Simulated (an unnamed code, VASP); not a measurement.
**TiO2 (Rutile): VASP beside the unnamed code**

One calculation is typed for both programs; each brings its own data sets. How far apart do they land? Of the first pair: The structure shown is the start of the unnamed-code relaxation below; VASP solves that cell, so the two are compared at the walk's first step.

Calculated with the unnamed code; plane waves, with VASP 6.6.1 beside it; LDA.

### 1. Set-up

Symmetry: P4_2/mnm, No. 136, tetragonal system. The conventional cell has a = 4.652 Å, b = 4.652 Å, c = 2.956 Å, α = 90.00°, β = 90.00°, γ = 90.00°. O has 3 Ti at 1.96 to 2.01 Å nearest. Ti has 6 O at 1.96 to 2.01 Å nearest. Farther neighbours and most contacts between anions are not listed.

### 2. The unnamed code: relaxation, LDA

The unnamed code runs on its PAW soft_1 files.

The two programs are compared at the cell with which this relaxation starts, whose forces are those of its first step.

Contents of input.yaml:

```yaml
crystal:
  lattice:
    - [4.6524249224, 0.0, 0.0]
    - [0.0, 4.6524249224, 0.0]
    - [0.0, 0.0, 2.9564845232]
  atoms:
    - { symbol: O, position: [0.3054760252, 0.3054760252, 0.0] }
    - { symbol: O, position: [0.1945239748, 0.8054760252, 0.5] }
    - { symbol: O, position: [0.6945239748, 0.6945239748, 0.0] }
    - { symbol: O, position: [0.8054760252, 0.1945239748, 0.5] }
    - { symbol: Ti, position: [0.0, 0.0, 0.0] }
    - { symbol: Ti, position: [0.5, 0.5, 0.5] }
kpoints:
  mp_grid: { grid: [8, 8, 12] }
hamiltonian:
  xc: lda
  pseudopotentials: { kind: paw, paw: { folder: soft_1 }, xc_functional: pbe }
scf:
  occupations: { method: fixed }
output:
  forces: true
  stress: true
  eigenvalues: true
relax:
  adjacent_minimum: "off"
  f_tol: 0.001
  max_steps: 60
  cell: { stress_tol: 0.01, fix: [volume] }
```

Launch:

```sh
$ dft run input.yaml --threads 8 --pin off --max-ram 16384MiB --backend cpu --events-out ev --progress --plain --runs-dir out
```

Numbers of over 12 decimals in the logs are rounded to 6 here.

The log of the run:

```text
Engine: dft, aarch64-unknown-linux-gnu
Pseudopotentials: kind: paw
Pseudopotential: O, paw, valence charge 6, recommended cutoff 420 eV (normal), soft_1/O.paw
Pseudopotential: Ti, paw, valence charge 12, recommended cutoff 420 eV (normal), soft_1/Ti.paw
Functional definition: SPW92
  exchange = slater_x
  correlation = pw_c
Crystal: 6 atoms, lattice volume = 63.993 Å³
Basis set: ecut = 420 eV, 1241 PW (Γ)
Bands: 30, of which v1, the nominal top of the filled ones, is band 24 counted from 1 (23 counted from 0)
Symmetry: 16 space group operations
Space group: P42/mnm (ITA 136), of the structure as read, at distance tolerance 4.0e-5 Å
k-points: 105 of 768
Non-local potential: O, projectors of the file, l = 0: 2, l = 1: 2, l = 2: 1
Non-local potential: Ti, projectors of the file, l = 0: 3, l = 1: 2, l = 2: 3, l = 3: 1
PAW form: soft (Blöchl's): semilocal exchange-correlation on the pseudo side does not see the compensation charge
PAW frozen core: O, regenerated for the run's functional, and the local potential with it (the file was generated under x = pbe(κ = 0.804, μ = 0.219515), c = pbe(β = 0.066725))
PAW frozen core: Ti, regenerated for the run's functional, and the local potential with it (the file was generated under x = pbe(κ = 0.804, μ = 0.219515), c = pbe(β = 0.066725))
PAW one-centre angular grid: O, 110 points (default); XC on 64 Gauss nodes
PAW one-centre angular grid: Ti, 590 points (default); XC on 64 Gauss nodes
Initial density: superposition of atomic densities (chi_scale 0.1, normalization cell, long waves kept (reshape's long-wave potential 0.00 eV rms))
Initial wavefunctions: pseudopotential atomic-orbital guess
Functional: x = slater, c = lda
SCF iter   1: F=—  HF=-7130.491013 eV  |F-HF|=—  |Δ(HF+E_count)|=         —  Δρ=5.06e-2  dr2=1.51e0  ethr=3.10e-3  ⟨swp⟩=3.8  Hψ=10018  notcnv=0  defer=228
preconditioner: auto → Resta (q_TF=auto, 2.601 Å⁻¹)  ε∞=8.9  [insulator: Δε(μ)=1.836 eV  Ē_g=9.336 eV  n_scr=18 (ndim 8)  ℏωp=26.3 eV  f_vac=0.000  ε∞_Penn≈8.9]
SCF iter   2: F=—  HF=-7130.379453 eV  |F-HF|=—  |Δ(HF+E_count)|=   1.12e-1  Δρ=3.10e-2  dr2=5.08e-1  ethr=3.10e-3  ⟨swp⟩=2.0  Hψ=4409  notcnv=0  defer=211
SCF iter   3: F=—  HF=-7130.335928 eV  |F-HF|=—  |Δ(HF+E_count)|=   4.35e-2  Δρ=2.29e-2  dr2=3.56e-1  ethr=1.06e-3  ⟨swp⟩=2.0  Hψ=4652  notcnv=0  defer=224
SCF iter   4: F=—  HF=-7130.269491 eV  |F-HF|=—  |Δ(HF+E_count)|=   6.64e-2  Δρ=4.25e-3  dr2=1.10e-2  ethr=7.41e-4  ⟨swp⟩=2.2  Hψ=4990  notcnv=0  defer=191
SCF iter   5: F=—  HF=-7130.270364 eV  |F-HF|=—  |Δ(HF+E_count)|=   8.73e-4  Δρ=1.39e-3  dr2=1.55e-3  ethr=2.30e-5  ⟨swp⟩=2.1  Hψ=3797  notcnv=0  defer=384
SCF iter   6: F=—  HF=-7130.270338 eV  |F-HF|=—  |Δ(HF+E_count)|=   2.60e-5  Δρ=2.80e-4  dr2=3.94e-5  ethr=3.23e-6  ⟨swp⟩=2.0  Hψ=4425  notcnv=0  defer=395
SCF iter   7: F=—  HF=-7130.270343 eV  |F-HF|=—  |Δ(HF+E_count)|=   4.95e-6  Δρ=5.33e-5  dr2=1.89e-6  ethr=8.21e-8  ⟨swp⟩=2.2  Hψ=4508  notcnv=0  defer=162
SCF iter   8: F=—  HF=-7130.270343 eV  |F-HF|=—  |Δ(HF+E_count)|=   7.06e-8  Δρ=1.35e-5  dr2=1.10e-7  ethr=3.93e-9  ⟨swp⟩=2.3  Hψ=4605  notcnv=0  defer=162
SCF iter   9: F=-7130.270343 eV  HF=-7130.270343 eV  |F-HF|=3.36e-9  |Δ(HF+E_count)|=   1.13e-8  Δρ=2.85e-6  dr2=4.18e-9  ethr=2.08e-10  ⟨swp⟩=8.5  Hψ=11853  notcnv=0
SCF 1 converged in 9 iterations: F = -7130.270343 eV  dr2 = 4.18e-9
  greatest PAW one-centre occupation: 0.998 electrons in one spin orbital (limit 2), on the Ti atom at site 5 (counted from 0), in its partial waves of l = 0
relax step   1: F+E_penalty+E_count = -7130.27034308 eV  Δ(F+E_penalty+E_count) = +0.000e0 eV  max|allowed force component| = 7.481e-2 eV/Å  Δτ_max = 0.0000 Å  P = -12.705 GPa  Ω = 63.993 Å³  fix = [volume]  reactions: volume -12.705 GPa  (9 SCF iters, dr2 threshold 1.00e-7 eV, accepted)
[...]
relax step   6: F+E_penalty+E_count = -7130.27246618 eV  Δ(F+E_penalty+E_count) = +2.676e-5 eV  max|allowed force component| = 9.988e-5 eV/Å  Δτ_max = 0.0000 Å  P = -12.120 GPa  Ω = 63.993 Å³  fix = [volume]  reactions: volume -12.120 GPa  stress off target by 4.28e-2 GPa on what of the cell is left free  SCF on the basis re-selected at this cell (its energy is not comparable with the rows above)  (6 SCF iters)
[...]
relax step   7: F+E_penalty+E_count = -7130.27246655 eV  Δ(F+E_penalty+E_count) = -3.749e-7 eV  max|allowed force component| = 1.146e-5 eV/Å  Δτ_max = 0.0000 Å  P = -12.107 GPa  Ω = 63.993 Å³  energy of the carried Pulay correction = -1.645e-6 eV  fix = [volume]  reactions: volume -12.107 GPa  (4 SCF iters, dr2 threshold 4.59e-9 eV, accepted)
[...]
relax step   8: F+E_penalty+E_count = -7130.27250630 eV  Δ(F+E_penalty+E_count) = -3.975e-5 eV  max|allowed force component| = 1.612e-5 eV/Å  Δτ_max = 0.0000 Å  P = -12.107 GPa  Ω = 63.993 Å³  fix = [volume]  reactions: volume -12.107 GPa  stress off target by 8.32e-4 GPa on what of the cell is left free  SCF on the basis re-selected at this cell (its energy is not comparable with the rows above)  (6 SCF iters)
basis re-selected at this cell: Δ(F+E_penalty+E_count) = -3.975e-5 eV, ΔP = +0.000 GPa vs the last step (what re-selecting the basis moved, of the pressure what is left beyond the Pulay correction that the steps carried, after the strain that the cell walked since its last selection, with what the two solves' SCF thresholds leave and, on support functions, any second-order correction that the steps lacked; it is no m [...]
SCF converged after 6 iterations
Free energy (F): -7130.272506 eV
Harris-Foulkes:  -7130.272506 eV  (|F-HF|=9.09e-13)
Internal energy: -7130.272506 eV  (E = F + TS)
E sigma→0 (E₀):  -7130.272506 eV
Fermi energy:    8.220350 eV
--- Per-component energies (eV) ---
  E_band       = -422.079068
  E_kinetic    = 1222.256224
  E_local      = -3258.484918  (includes V_loc(G=0)·N_el)
  E_nonlocal   = 338.753846
  E_hartree    = 1222.239090
  E_xc         = -511.666907
  E_vxc        = -651.890650  (∫ρ·V_xc dr)
  E_paw        = -2588.194760  (= ΣΔE_a)
  E_vpaw       = -517.194798  (= ΣTr[D̂ρ^β])
  E_aug_tail   = 0.003040  (compensation charges beyond the density's cutoff)
  E_ewald      = -3556.217708
  E_core_change = 1.039587  (= ΣΔE_core)
  E_smearing   = -0.000000  (= −TS)
  E_closure    = 0.000000  (closes the sum)
  Σ components = -7130.272506   (vs F -7130.272506, Δ=0.00e0)
--- Forces (eV/Å), atoms counted from 1 ---
  atom   1  O     -0.00001612    -0.00001612     0.00000000
  atom   2  O      0.00001612    -0.00001612     0.00000000
  atom   3  O      0.00001612     0.00001612     0.00000000
  atom   4  O     -0.00001612     0.00001612     0.00000000
  atom   5  Ti     0.00000000     0.00000000     0.00000000
  atom   6  Ti     0.00000000     0.00000000     0.00000000
  max |Σ_I F_I| component: 5.20e-18 eV/Å
--- Stress (GPa, compression-positive) ---
      -12.106896      -0.000000       0.000000
       -0.000000     -12.106896       0.000000
        0.000000       0.000000     -12.108144
  P = ⅓ Tr σ = -12.1073 GPa (-121.073 kbar)
--- Band table (eV; the first three rows and the last of 105) ---
  k-point 0: bands = [... 20 lower, 7.6419, 7.8404, 7.8404, 8.2203, 10.0770, 10.3602, 10.6948, 10.7404, ... 2 higher]
  k-point 1: bands = [... 20 lower, 7.3238, 7.6991, 7.6991, 8.2047, 10.2695, 10.4396, 10.6320, 10.8300, ... 2 higher]
  k-point 2: bands = [... 20 lower, 6.6142, 7.3228, 7.3228, 8.1200, 10.4937, 10.6049, 10.6617, 11.0602, ... 2 higher]
  k-point 104: bands = [... 20 lower, 7.0660, 7.0660, 7.5676, 7.5676, 10.7521, 10.7521, 11.4168, 11.4168, ... 2 higher]
--- Relaxed structure (6 steps of the walk, 6 accepted, 2 SCFs on fresh bases) ---
  F+E_penalty+E_count = -7130.27250630 eV   max|allowed force component| = 1.612e-5 eV/Å   (the final SCF, on the basis selected at the relaxed cell)
  cell:  # Å, volume = 63.9933 Å³
    - [4.660536, 0, 0.0]
    - [0, 4.660536, 0.0]
    - [0.0, 0.0, 2.946203]
  atoms:
    - { symbol: O, position: [0.306410, 0.306410, 0.0] }
    - { symbol: O, position: [0.193590, 0.806410, 0.500000] }
    - { symbol: O, position: [0.693590, 0.693590, 0.0] }
    - { symbol: O, position: [0.806410, 0.193590, 0.500000] }
    - { symbol: Ti, position: [0, 0, 0.0] }
    - { symbol: Ti, position: [0.5, 0.5, 0.500000] }
```

Run time: 24 s. Hardware: 8 threads of Arm Neoverse N1, shared host; peak memory 0.54 GiB.

In the SCF lines HF is the Harris–Foulkes energy and dr2 the Hartree energy of the density residual, in eV; the loop may stop once dr2 is under the threshold and the program's other checks hold. Hψ counts applications of the Hamiltonian.

### 3. VASP: single point, LDA, start cell, pair 1

The same cell, functional (in two slightly different forms) and mesh now go to VASP, with its own data sets.

Lines of VASP's logs that name or quote its potential files are left out.

Contents of INCAR:

```
SYSTEM = TiO2
PREC = Accurate
ENCUT = 520
EDIFF = 1E-06
NELM = 120
ISMEAR = 0
SIGMA = 0.01
LREAL = .FALSE.
ALGO = Normal
GGA = CA
NBANDS = 30
LASPH = .TRUE.
LORBIT = 11
LWAVE = .FALSE.
LCHARG = .FALSE.
ISIF = 2
GGA_COMPAT = .FALSE.
EFERMI = MIDGAP
KPAR = 2
```

Contents of POSCAR:

```
TiO2
1.0
    4.6524250000      0.0000000000      0.0000000000
    0.0000000000      4.6524250000      0.0000000000
    0.0000000000      0.0000000000      2.9564850000
O Ti
4 2
Direct
    0.3054759615      0.3054759615      0.0000000000
    0.1945239311      0.8054760689      0.4999998309
    0.6945240385      0.6945240385      0.0000000000
    0.8054760689      0.1945239311      0.4999998309
    0.0000000000      0.0000000000      0.0000000000
    0.4999998925      0.4999998925      0.4999998309
```

Contents of KPOINTS:

```
Automatic mesh
0
Gamma
8 8 12
0 0 0
```

The projector-augmented-wave data sets are O and Ti_sv (LDA family, release 64).

Launch:

```sh
$ mpirun -np 2 vasp_std
```

The log of the run:

```text
[banner, memory and clock lines left out]
running    2 mpi-ranks, on    1 nodes
 distrk:  each k-point on    1 cores,    2 groups
 distr:  one band on    1 cores,    1 groups

 POSCAR found type information on POSCAR O Ti
 POSCAR found :  2 types and       6 ions
 LDA part: xc-table for (Slater(with rela. corr.)+CA(PZ))
 , standard interpolation
 POSCAR, INCAR and KPOINTS ok, starting setup
 FFT: planning ... GRIDC
 FFT: planning ... GRID_SOFT
 FFT: planning ... GRID
 WAVECAR not read
 entering main loop
       N       E                     dE             d eps       ncg     rms          rms(c)
DAV:   1     0.652579396612E+03    0.65258E+03   -0.24665E+04  6300   0.187E+03
DAV:   2     0.306122624994E+02   -0.62197E+03   -0.59107E+03  6806   0.548E+02
DAV:   3    -0.710848158236E+02   -0.10170E+03   -0.99510E+02  9288   0.201E+02
DAV:   4    -0.756563467930E+02   -0.45715E+01   -0.45649E+01  8724   0.429E+01
DAV:   5    -0.758448300139E+02   -0.18848E+00   -0.18844E+00  8606   0.712E+00    0.302E+01
DAV:   6    -0.596507461471E+02    0.16194E+02   -0.10415E+02  7740   0.954E+01    0.124E+01
DAV:   7    -0.590587723048E+02    0.59197E+00   -0.17760E+01  7612   0.352E+01    0.809E+00
DAV:   8    -0.587254220563E+02    0.33335E+00   -0.31953E+00  7534   0.175E+01    0.338E+00
DAV:   9    -0.586537151647E+02    0.71707E-01   -0.62743E-01  8748   0.679E+00    0.116E+00
DAV:  10    -0.586593033196E+02   -0.55882E-02   -0.74105E-02  7790   0.244E+00    0.342E-01
DAV:  11    -0.586572083358E+02    0.20950E-02   -0.13976E-02  6822   0.756E-01    0.836E-02
DAV:  12    -0.586572168715E+02   -0.85357E-05   -0.10390E-03  7806   0.294E-01    0.668E-02
DAV:  13    -0.586571792849E+02    0.37587E-04   -0.24707E-04  8130   0.163E-01    0.768E-03
DAV:  14    -0.586571790001E+02    0.28482E-06   -0.88973E-06  7744   0.302E-02
   1 F= -.58657179E+02 E0= -.58657179E+02  d E =0.000000E+00
```

Hardware: 2 MPI ranks of AMD EPYC 7571, shared host.

[end of part 1 of 2]

[Lines on the potential files, build, host, timing and source positions are cut from VASP's logs without a mark.]

[Logs are printed without paths, hosts, clocks, repeated set-up lines and the standing remarks that a program may print on its own settings, such as how far it seeks lower states.]

[Hosts, paths, dates, database ids (printed as entryN), source tags and the programs' standing remarks are cut or masked in the printed files.]

[VASP runs that did not converge can be left out without a line of their own.]
